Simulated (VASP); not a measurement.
# CsCa7F16 (a cell with a defect) in VASP: further runs, part 2 of 2

VASP 6.6.1. The steps go on from the part before.

## Step 4: Single point, PBE

Input file INCAR:

```
PREC     = Accurate       # precision mode
ENCUT    = 520            # plane-wave cutoff, eV
EDIFF    = 1E-6           # SCF threshold, eV
ISMEAR   = -1             # smearing method
SIGMA    = 0.01           # smearing width, eV
LREAL    = Auto         
LASPH    = T              # aspherical terms in the spheres
NELM     = 100            # most SCF steps
ALGO     = Fast           # electronic algorithm
ISIF     = 2              # what is computed and relaxed
LWAVE    = F              # write WAVECAR
LCHARG   = F              # write CHGCAR
GGA      = PE             # functional
NBANDS   = 114            # bands
NELECT   = 192.0
```

Input file KPOINTS:

```
Automatic mesh
0
Gamma
  3 3 3
```

Input file POSCAR:

```
Ca8SF15
1.0
    0.0000000000      5.5160519364      5.5160519364
    5.5160519364      0.0000000000      5.5160519364
    5.5160519364      5.5160519364      0.0000000000
Ca S F
8 1 15
Direct
   -0.0013792710     -0.0013792710     -0.0013792710
   -0.0013792710     -0.0013792710      0.5041378131
   -0.0013792710      0.5041378131     -0.0013792710
   -0.0164624449      0.5054874816      0.5054874816
    0.5041378131     -0.0013792710     -0.0013792710
    0.5054874816     -0.0164624449      0.5054874816
    0.5054874816      0.5054874816     -0.0164624449
    0.5054874816      0.5054874816      0.5054874816
    0.3750000000      0.3750000000      0.3750000000
    0.3770132769      0.3770132769      0.8729867231
    0.3770132769      0.8729867231      0.3770132769
    0.3770132769      0.8729867231      0.8729867231
    0.8729867231      0.3770132769      0.3770132769
    0.8729867231      0.3770132769      0.8729867231
    0.8729867231      0.8729867231      0.3770132769
    0.8750000000      0.8750000000      0.8750000000
    0.1250000000      0.1250000000      0.1250000000
    0.1089636222      0.1089636222      0.6410363778
    0.1089636222      0.6410363778      0.1089636222
    0.1089636222      0.6410363778      0.6410363778
    0.6410363778      0.1089636222      0.1089636222
    0.6410363778      0.1089636222      0.6410363778
    0.6410363778      0.6410363778      0.1089636222
    0.6250000000      0.6250000000      0.6250000000
```

Potentials or basis: VASP PAW PBE potentials, release 64 (Ca_sv, S, F).

The run is started by

```console
$ cat potpaw_PBE.64/Ca_sv/POTCAR potpaw_PBE.64/S/POTCAR potpaw_PBE.64/F/POTCAR > POTCAR
$ mpirun -np 1 vasp_std > vasp.out
```

Wall time 16 min (1 thread of Intel Xeon Platinum 8259CL at 2.50GHz (Skylake/Cascade Lake), shared host); peak memory 0.53 GiB.

It converged, with:

| Quantity | Value |
| --- | --- |
| Free energy | -131.7440 eV |
| Largest force | 0.041 eV/Å |
| Band gap on the k mesh | 4.51 eV, direct |

Forces in eV/Å, atoms in the order of the input:
```
Ca   0.023  0.023  0.023
Ca  -0.023 -0.023  0.023
Ca  -0.023  0.023 -0.023
Ca   0.004 -0.004 -0.004
Ca   0.023 -0.023 -0.023
Ca  -0.004  0.004 -0.004
Ca  -0.004 -0.004  0.004
Ca   0.004  0.004  0.004
S    0.000  0.000  0.000
F    0.000  0.000 -0.024
F    0.000 -0.024  0.000
F    0.024  0.000  0.000
F   -0.024  0.000  0.000
F    0.000  0.024  0.000
F    0.000  0.000  0.024
F    0.000  0.000  0.000
F    0.000  0.000  0.000
F    0.000  0.000  0.033
F    0.000  0.033  0.000
F   -0.033  0.000  0.000
F    0.033  0.000  0.000
F    0.000 -0.033  0.000
F    0.000  0.000 -0.033
F    0.000  0.000  0.000
```

Levels at points of the mesh, in eV from the valence-band top:
```
           k point  band 93  band 94  band 95  band 96  band 97  band 98  band 99  band 100
(0.00, 0.00, 0.00)    -2.79     0.00     0.00     0.00     4.51     5.26     5.26      5.26
```

Caveat: the cell carries a net charge on a neutralising background, which shifts energy and pressure; the cell is charged against a uniform background, so pressure and absolute levels hang on convention. A hybrid or GW would open this gap; PBE tends to underestimate it.

## Step 5: Single point, PBE (Ca vacancy, charge -2, ions relaxed)

Input file INCAR:

```
SYSTEM = Ca7F16
PREC = Accurate
ENCUT = 520
EDIFF = 1E-6
ISMEAR = -1
SIGMA = 0.01
LREAL = Auto
LASPH = .True.
NELM = 80
ALGO = Fast
ISIF = 2
LWAVE = .False.
LCHARG = .False.
GGA = PE
NBANDS = 108
NELECT = 184.0
```

Input file KPOINTS:

```
Automatic mesh
0
Gamma
  3 3 3
  0 0 0
```

Input file POSCAR:

```
Ca7F16
1.0
    0.0000000000      5.5160519364      5.5160519364
    5.5160519364      0.0000000000      5.5160519364
    5.5160519364      5.5160519364      0.0000000000
Ca F
7 16
Direct
    0.0000000000      0.0000000000      0.5000000000
    0.0000000000      0.5000000000      0.0000000000
    0.0000000000      0.5000000000      0.5000000000
    0.5000000000      0.0000000000      0.0000000000
    0.5000000000      0.0000000000      0.5000000000
    0.5000000000      0.5000000000      0.0000000000
    0.5000000000      0.5000000000      0.5000000000
    0.3789844922      0.3789844922      0.3789844922
    0.3789844922      0.3789844922      0.8630465235
    0.3789844922      0.8630465235      0.3789844922
    0.4116387981      0.8627870673      0.8627870673
    0.8630465235      0.3789844922      0.3789844922
    0.8627870673      0.4116387981      0.8627870673
    0.8627870673      0.8627870673      0.4116387981
    0.8627870673      0.8627870673      0.8627870673
    0.1372129327      0.1372129327      0.1372129327
    0.1372129327      0.1372129327      0.5883612019
    0.1372129327      0.5883612019      0.1372129327
    0.1369534765      0.6210155078      0.6210155078
    0.5883612019      0.1372129327      0.1372129327
    0.6210155078      0.1369534765      0.6210155078
    0.6210155078      0.6210155078      0.1369534765
    0.6210155078      0.6210155078      0.6210155078
```

Potentials or basis: VASP PAW PBE potentials, release 64 (Ca_sv, F).

The run is started by

```console
$ cat potpaw_PBE.64/Ca_sv/POTCAR potpaw_PBE.64/F/POTCAR > POTCAR
$ mpirun -np 1 vasp_std > vasp.out
```

It took 9.7 min on 1 thread of Intel Xeon 6975P-C (Granite Rapids), shared host; peak memory 0.5 GiB.

Results (log left out):

```yaml
Free_energy: -126.8178 eV
Largest_force: 0.007 eV/Å
Band_gap_on_the_k_mesh: 6.94 eV, direct
```

Forces in eV/Å, atoms in the order of the input:
```
Ca   0.000  0.000  0.000
Ca   0.000  0.000  0.000
Ca   0.000  0.000  0.000
Ca   0.000  0.000  0.000
Ca   0.000  0.000  0.000
Ca   0.000  0.000  0.000
Ca   0.000  0.000  0.000
F   -0.004 -0.004 -0.004
F    0.004  0.004 -0.004
F    0.004 -0.004  0.004
F   -0.003  0.003  0.003
F   -0.004  0.004  0.004
F    0.003 -0.003  0.003
F    0.003  0.003 -0.003
F   -0.003 -0.003 -0.003
F    0.003  0.003  0.003
F   -0.003 -0.003  0.003
F   -0.003  0.003 -0.003
F    0.004 -0.004 -0.004
F    0.003 -0.003 -0.003
F   -0.004  0.004 -0.004
F   -0.004 -0.004  0.004
F    0.004  0.004  0.004
```

Levels at points of the mesh, in eV from the valence-band top:
```tsv
k point	band 89	band 90	band 91	band 92	band 93	band 94	band 95	band 96
(0.00, 0.00, 0.00)	-0.25	-0.19	-0.19	0.00	6.94	7.82	7.82	8.29
```

Caveat: the cell carries a net charge on a neutralising background, which shifts energy and pressure; the cell is charged against a uniform background, so pressure and absolute levels hang on convention.
